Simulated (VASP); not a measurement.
# InGa (R-3m) in VASP: single point with PBEsol

Aim: the single point of InGa with PBEsol.

Everything below comes from runs of VASP 6.6.1. Logs are shortened: lines on timing, memory, paths and dates and some standing lists are left out, and cuts for length are marked.

## 1. The cell of the first run

Symmetry: R-3m, No. 166, trigonal system. The conventional cell has a = 3.381 Å, b = 3.381 Å, c = 16.811 Å, α = 90.00°, β = 90.00°, γ = 120.00°. Ga (site symmetry -3m) has 6 Ga at 3.38 Å and 6 In at 3.41 Å within 4.4 Å. In (site symmetry -3m) has 6 In at 3.38 Å and 6 Ga at 3.41 Å within 4.4 Å.

## 2. Single point, PBEsol (Tl replaced by Ga, lengths x 0.952, strained)

INCAR

```
PREC = Accurate ; ENCUT = 520
EDIFF = 1E-6 ; ISMEAR = 0
SIGMA = 0.1 ; LREAL = F
LASPH = T ; NELM = 80
ALGO = Normal ; ISIF = 2
LWAVE = F ; LCHARG = F
GGA = PS ; NBANDS = 20
```

KPOINTS

```
Automatic mesh
0
Gamma
  6 6 6
```

POSCAR

```
InGa
1.0
    1.6906351476      0.9760886575      5.6035418617
   -1.6906351476      0.9760886575      5.6035418617
    0.0000000000     -1.9521773151      5.6035418617
Ga In
1 1
Direct
    0.5000000000      0.5000000000      0.5000000000
    0.0000000000      0.0000000000      0.0000000000
```

Potentials or basis: VASP PAW PBE potentials, release 64 (Ga_d, In_d).

On the command line:

```
$ cat potpaw_PBE.64/Ga_d/POTCAR potpaw_PBE.64/In_d/POTCAR > POTCAR
$ mpirun -np 1 vasp_std > vasp.out
```

OUTCAR:

```text
PREC = Accurate
   ENCUT = 520
   EDIFF = 1E-6
   ISMEAR = 0
   LREAL = F
   LASPH = T
   NELM = 80
   ISIF = 2
   GGA = PS

 ion  position               nearest neighbor table
   1  0.500  0.500  0.500-   2 3.41   2 3.41   2 3.41   2 3.41   2 3.41   2 3.41
   2  0.000  0.000  0.000-   1 3.41   1 3.41   1 3.41   1 3.41   1 3.41   1 3.41

  LATTYP: Found a trigonal (rhomboedric) cell.
 ALAT       =     5.9338585815
 COS(alpha) =     0.8376488388

  Lattice vectors:

 A1 = (   1.6906351476,   0.9760886575,   5.6035418617)
 A2 = (  -1.6906351476,   0.9760886575,   5.6035418617)
 A3 = (   0.0000000000,  -1.9521773151,   5.6035418617)

Analysis of symmetry for initial positions (statically):
=====================================================================
 Subroutine PRICEL returns:
 Original cell was already a primitive cell.

 Routine SETGRP: Setting up the symmetry group for a
 trigonal (rhombohedral) supercell.

 Subroutine GETGRP returns: Found 12 space group operations
 (whereof 12 operations were pure point group operations)
 out of a pool of 12 trial point group operations.

The static configuration has the point symmetry D_3d.

Analysis of symmetry for dynamics (positions and initial velocities):
=====================================================================
 Subroutine PRICEL returns:
 Original cell was already a primitive cell.

 Routine SETGRP: Setting up the symmetry group for a
 trigonal (rhombohedral) supercell.

 Subroutine GETGRP returns: Found 12 space group operations
 (whereof 12 operations were pure point group operations)
 out of a pool of 12 trial point group operations.

The dynamic configuration has the point symmetry D_3d.

 Subroutine INISYM returns: Found 12 space group operations
 (whereof 12 operations are pure point group operations),
 and found     1 'primitive' translations

----------------------------------------------------------------------------------------

                                     Primitive cell

  volume of cell :      55.4821

  direct lattice vectors                    reciprocal lattice vectors
     1.690635148  0.976088657  5.603541862     0.295746839  0.170749517  0.059486186
    -1.690635148  0.976088657  5.603541862    -0.295746839  0.170749517  0.059486186
     0.000000000 -1.952177315  5.603541862     0.000000000 -0.341499034  0.059486186

  length of vectors
     5.933858582  5.933858582  5.933858582     0.346641308  0.346641308  0.346641308

  position of ions in fractional coordinates (direct lattice)
     0.500000000  0.500000000  0.500000000
     0.000000000  0.000000000  0.000000000

  ion indices of the primitive-cell ions
   primitive index   ion index
                 1           1
                 2           2

----------------------------------------------------------------------------------------

 KPOINTS: Automatic mesh

Automatic generation of k-mesh.
 Grid dimensions read from file:
 generate k-points for:    6    6    6

 Generating k-lattice:

  Cartesian coordinates                     Fractional coordinates (reciprocal lattice)
     0.049291140  0.028458253  0.009914364     0.166666667  0.000000000  0.000000000
    -0.049291140  0.028458253  0.009914364     0.000000000  0.166666667  0.000000000
     0.000000000 -0.056916506  0.009914364    -0.000000000 -0.000000000  0.166666667

  Length of vectors
     0.057773551  0.057773551  0.057773551

  Shift w.r.t. Gamma in fractional coordinates (k-lattice)
     0.000000000  0.000000000  0.000000000

 Subroutine IBZKPT returns following result:
 ===========================================

 Found     32 irreducible k-points:

 Following reciprocal coordinates:
            Coordinates               Weight
  0.000000  0.000000  0.000000      1.000000
  0.166667  0.000000  0.000000      6.000000
  0.333333  0.000000  0.000000      6.000000
  0.500000  0.000000 -0.000000      3.000000
  0.166667  0.166667  0.000000      6.000000
  0.333333  0.166667  0.000000     12.000000
[... 16 lines left out ...]
  0.500000  0.500000  0.166667      6.000000
 -0.333333  0.500000  0.166667     12.000000
 [... further k-points ...]
   k-points           NKPTS =     32   k-points in BZ     NKDIM =     32   number of bands    NBANDS=     20
   number of dos      NEDOS =    301   number of ions     NIONS =      2
   total plane-waves  NPLWV = 110592
   dimension x,y,z NGX =    48 NGY =   48 NGZ =   48
   dimension x,y,z NGXF=    96 NGYF=   96 NGZF=   96
   ions per type =               1   1
   NGX,Y,Z   is equivalent  to a cutoff of  13.45, 13.45, 13.45 a.u.
   NGXF,Y,Z  is equivalent  to a cutoff of  26.90, 26.90, 26.90 a.u.
 SYSTEM =  unknown system
   PREC   = accura    normal or accurate (medium, high low for compatibility)
   ISTART =      0    job   : 0-new  1-cont  2-samecut
   ICHARG =      2    charge: 1-file 2-atom 10-const
   ISPIN  =      1    spin polarized calculation?
   LNONCOLLINEAR =      F non collinear calculations
   LSORBIT =      F    spin-orbit coupling
   LASPH  =      T    aspherical Exc in radial PAW
   ENCUT  =  520.0 eV  38.22 Ry    6.18 a.u.  11.03 11.03 11.03*2*pi/ulx,y,z
   NELM   =     80;   NELMIN=  2; NELMDL= -5     # of ELM steps
   EDIFF  = 0.1E-05   stopping-criterion for ELM
   LREAL  =      F    real-space projection
   EDIFFG = 0.1E-04   stopping-criterion for IOM
   NSW    =      0    number of steps for IOM
   IBRION =     -1    ionic relax: 0-MD 1-quasi-New 2-CG
   NFREE  =      0    steps in history (QN), initial steepest desc. (CG)
   ISIF   =      2    stress and relaxation
   ISYM   =      2    0-nonsym 1-usesym 2-fastsym
   POTIM  = 0.5000    time-step for ionic-motion
   TEBEG  =    0.0;   TEEND  =   0.0 temperature during run
   PSTRESS=    0.0 pullay stress
   NELECT =      26.0000    total number of electrons
   NUPDOWN=      -1.0000    fix difference up-down
   EMIN   =  10.00;   EMAX   =-10.00  energy-range for DOS
   EFERMI =   0.00;   METHOD = LEGACY
   ISMEAR =     0;   SIGMA  =   0.10  broadening in eV -4-tet -1-fermi 0-gaus
   EFERMI_NEDOS =   21; number of points for ismear=-14 and -15
   IALGO  =     38    algorithm
   IMIX   =      4    mixing-type and parameters
     AMIX     =   0.40;   BMIX     =  1.00
     AMIX_MAG =   1.60;   BMIX_MAG =  1.00
  volume/ion in A,a.u.               =      27.74       187.21
  Fermi-wavevector in a.u.,A,eV,Ry     =   1.271593  2.402963 21.999938  1.616950
  Thomas-Fermi vector in A             =   2.404518
   LORBIT       =      0    0 simple, 1 ext, 2 COOP (PROOUT), +10 PAW based schemes
   GGA     = PS    functional components
   LHFCALC =     F    Hartree Fock is set to
   AEXX    =    0.0000 exact exchange contribution
   IVDW    =     0    specifies the selected vdW correction
   LEPSILON=     F    determine dielectric tensor
   LRPA    =     F    only Hartree local field effects (RPA)
 non-spin polarized calculation
 Gauss-broadening in eV      SIGMA  =   0.10
  energy-cutoff  :      520.00
  volume of cell :       55.48
 maximum number of plane-waves:      1509
 NGX is ok and might be reduce to    48
   NGX = 23   NGY = 23   NGZ = 23

 number of electron      25.9999998 magnetization

 Free energy of the ion-electron system (eV)
  ---------------------------------------------------
  ext. energy  EPLUGINS =         0.00000000
  ---------------------------------------------------
  free energy    TOTEN  =        -5.91676395 eV

  energy without entropy =       -5.90879083  energy(sigma->0) =       -5.91277739

 E-fermi :   4.4573     XC(G=0):  -9.7550

 val. band max:        4.4538408067   @ k =   0.5000   0.5000   0.1667
 cond. band min:       4.5092629623   @ k =  -0.3333   0.3333   0.0000
 fundamental gap:      0.0554221556
 Fermi energy:         4.4573339235

 k-point     1 :       0.0000    0.0000    0.0000
  band No.  band energies     occupation
      1     -10.2243      2.00000
      2     -10.2056      2.00000
      3     -10.2056      2.00000
      4     -10.1687      2.00000
      5     -10.1687      2.00000
      6      -9.8685      2.00000
[... 12 lines left out ...]
     19      15.9787      0.00000
     20      16.1785      0.00000

 k-point     2 :       0.1667    0.0000    0.0000
  band No.  band energies     occupation
      1     -10.2190      2.00000
      2     -10.2023      2.00000
      3     -10.1864      2.00000
      4     -10.1790      2.00000
      5     -10.1693      2.00000
      6      -9.8542      2.00000
[... 12 lines left out ...]
     19      14.0411      0.00000
     20      15.4666      0.00000

 k-point     3 :       0.3333    0.0000    0.0000
  band No.  band energies     occupation
      1     -10.2314      2.00000
      2     -10.1995      2.00000
      3     -10.1739      2.00000
      4     -10.1720      2.00000
      5     -10.1464      2.00000
      6      -9.9053      2.00000
[... 12 lines left out ...]
     19      12.8314      0.00000
     20      13.9727      0.00000

 k-point     4 :       0.5000    0.0000   -0.0000
  band No.  band energies     occupation
      1     -10.2385      2.00000
      2     -10.2093      2.00000
      3     -10.1730      2.00000
      4     -10.1593      2.00000
      5     -10.1265      2.00000
      6      -9.9343      2.00000
[... 12 lines left out ...]
     19      12.3938      0.00000
     20      13.2129      0.00000

 k-point     5 :       0.1667    0.1667    0.0000
  band No.  band energies     occupation
      1     -10.2189      2.00000
      2     -10.2036      2.00000
      3     -10.1866      2.00000
      4     -10.1781      2.00000
      5     -10.1707      2.00000
      6      -9.8544      2.00000
[... 12 lines left out ...]
     19      13.7053      0.00000
     20      15.9075      0.00000

 k-point     6 :       0.3333    0.1667    0.0000
  band No.  band energies     occupation
      1     -10.2104      2.00000
      2     -10.2026      2.00000
      3     -10.1934      2.00000
      4     -10.1766      2.00000
      5     -10.1562      2.00000
      6      -9.8310      2.00000
[... 12 lines left out ...]
     19      15.2033      0.00000
     20      15.6973      0.00000

 k-point     7 :       0.5000    0.1667    0.0000
  band No.  band energies     occupation
      1     -10.2166      2.00000
      2     -10.2062      2.00000
      3     -10.1834      2.00000
      4     -10.1723      2.00000
      5     -10.1410      2.00000
      6      -9.8538      2.00000
[... 12 lines left out ...]
     19      15.2760      0.00000
     20      15.3766      0.00000
[... 277 lines left out ...]
 k-point    20 :       0.5000    0.3333    0.1667
  band No.  band energies     occupation
      1     -10.2119      2.00000
      2     -10.2058      2.00000
      3     -10.1963      2.00000
      4     -10.1752      2.00000
      5     -10.1563      2.00000
      6      -9.8306      2.00000
[... 12 lines left out ...]
     19      13.7582      0.00000
     20      15.4249      0.00000

 k-point    21 :      -0.3333    0.3333    0.1667
  band No.  band energies     occupation
      1     -10.2212      2.00000
      2     -10.2098      2.00000
      3     -10.1868      2.00000
      4     -10.1747      2.00000
      5     -10.1409      2.00000
      6      -9.8512      2.00000
[... 12 lines left out ...]
     19      13.2515      0.00000
     20      14.2746      0.00000

 k-point    22 :      -0.1667    0.3333    0.1667
  band No.  band energies     occupation
      1     -10.2186      2.00000
      2     -10.2083      2.00000
      3     -10.1864      2.00000
      4     -10.1762      2.00000
      5     -10.1413      2.00000
      6      -9.8520      2.00000
[... 12 lines left out ...]
     19      14.4378      0.00000
     20      14.9367      0.00000

 k-point    23 :       0.5000    0.5000    0.1667
  band No.  band energies     occupation
      1     -10.2368      2.00000
      2     -10.2085      2.00000
      3     -10.1852      2.00000
      4     -10.1776      2.00000
      5     -10.1459      2.00000
      6      -9.9006      2.00000
[... 12 lines left out ...]
     19      12.5941      0.00000
     20      13.2007      0.00000

 k-point    24 :      -0.3333    0.5000    0.1667
  band No.  band energies     occupation
      1     -10.2255      2.00000
      2     -10.2113      2.00000
      3     -10.1893      2.00000
      4     -10.1785      2.00000
      5     -10.1411      2.00000
      6      -9.8494      2.00000
[... 12 lines left out ...]
     19      11.9722      0.00000
     20      13.5056      0.00000

 [... further k-points ...]

------------------------ aborting loop because EDIFF is reached ----------------------------------------

  FORCE on cell =-STRESS in cart. coord.  units (eV):
  Direction    XX          YY          ZZ          XY          YZ          ZX
  --------------------------------------------------------------------------------------
  -------------------------------------------------------------------------------------
  Total       -2.3220605     -2.3220605     -2.5027779      0.0000000      0.0000000      0.0000000
  in kB      -67.0549857    -67.0549857    -72.2736298      0.0000000      0.0000000      0.0000000
  external PRESSURE =     -68.7945338 kB  Pullay stress =       0.0000000 kB

 VOLUME and BASIS-vectors are now :
 -----------------------------------------------------------------------------
  energy-cutoff  :      520.00
  volume of cell :       55.48
      direct lattice vectors                 reciprocal lattice vectors
     1.690635148  0.976088657  5.603541862     0.295746839  0.170749517  0.059486186
    -1.690635148  0.976088657  5.603541862    -0.295746839  0.170749517  0.059486186
     0.000000000 -1.952177315  5.603541862     0.000000000 -0.341499034  0.059486186

 POSITION                                       TOTAL-FORCE (eV/Angst)
 -----------------------------------------------------------------------------------
      0.00000     -0.00000      8.40531         0.000000     -0.000000      0.000000
      0.00000      0.00000      0.00000        -0.000000      0.000000     -0.000000
 -----------------------------------------------------------------------------------
    total drift:                                0.000000      0.000000     -0.000000

  FREE ENERGIE OF THE ION-ELECTRON SYSTEM (eV)
  ---------------------------------------------------
  free  energy   TOTEN  =        -5.9167639542 eV

  energy  without entropy=       -5.9087908261  energy(sigma->0) =       -5.91277739
```

Wall time 1.8 min (1 thread of Intel Xeon 8259CL, shared host); peak memory 0.32 GiB.

What came out:

```yaml
Free_energy: -5.9168 eV
Pressure: -6.9 GPa
Band_gap_on_the_k_mesh: zero (bands 13 and 14 overlap by 4.21 eV)
```

Stress tensor (GPa, compression positive):
```
-6.71  0.00  0.00
 0.00 -6.71  0.00
 0.00  0.00 -7.23
```

Levels at points of the mesh, in eV from the Fermi level:
| k point | band 9 | band 10 | band 11 | band 12 | band 13 | band 14 | band 15 | band 16 | band 17 | band 18 |
| --- | --- | --- | --- | --- | --- | --- | --- | --- | --- | --- |
| (0.00, 0.00, 0.00) | -14.11 | -14.11 | -8.76 | -4.55 | -2.71 | 7.43 | 7.43 | 9.07 | 9.93 | 9.93 |
| (0.50, 0.00, 0.00) | -14.10 | -14.01 | -4.58 | -3.84 | -0.74 | -0.28 | 2.84 | 2.87 | 5.04 | 5.71 |
| (0.50, 0.50, 0.00) | -14.09 | -14.01 | -4.46 | -2.66 | -2.44 | -1.61 | 3.82 | 4.07 | 6.85 | 7.45 |
| (0.50, 0.50, 0.50) | -14.11 | -14.11 | -7.57 | -7.49 | 2.61 | 2.75 | 7.66 | 7.66 | 9.16 | 9.16 |

Caveat: the k points lie up to 0.36 Å⁻¹ apart, too coarse for converged energies and pressures of a metal; the cell differs from its parent crystal (Tl replaced by Ga, lengths x 0.952, strained); the PAW data sets were made with another functional, which shifts forces and pressure a little; spin-orbit coupling is left out, which moves the levels of the heavy elements.
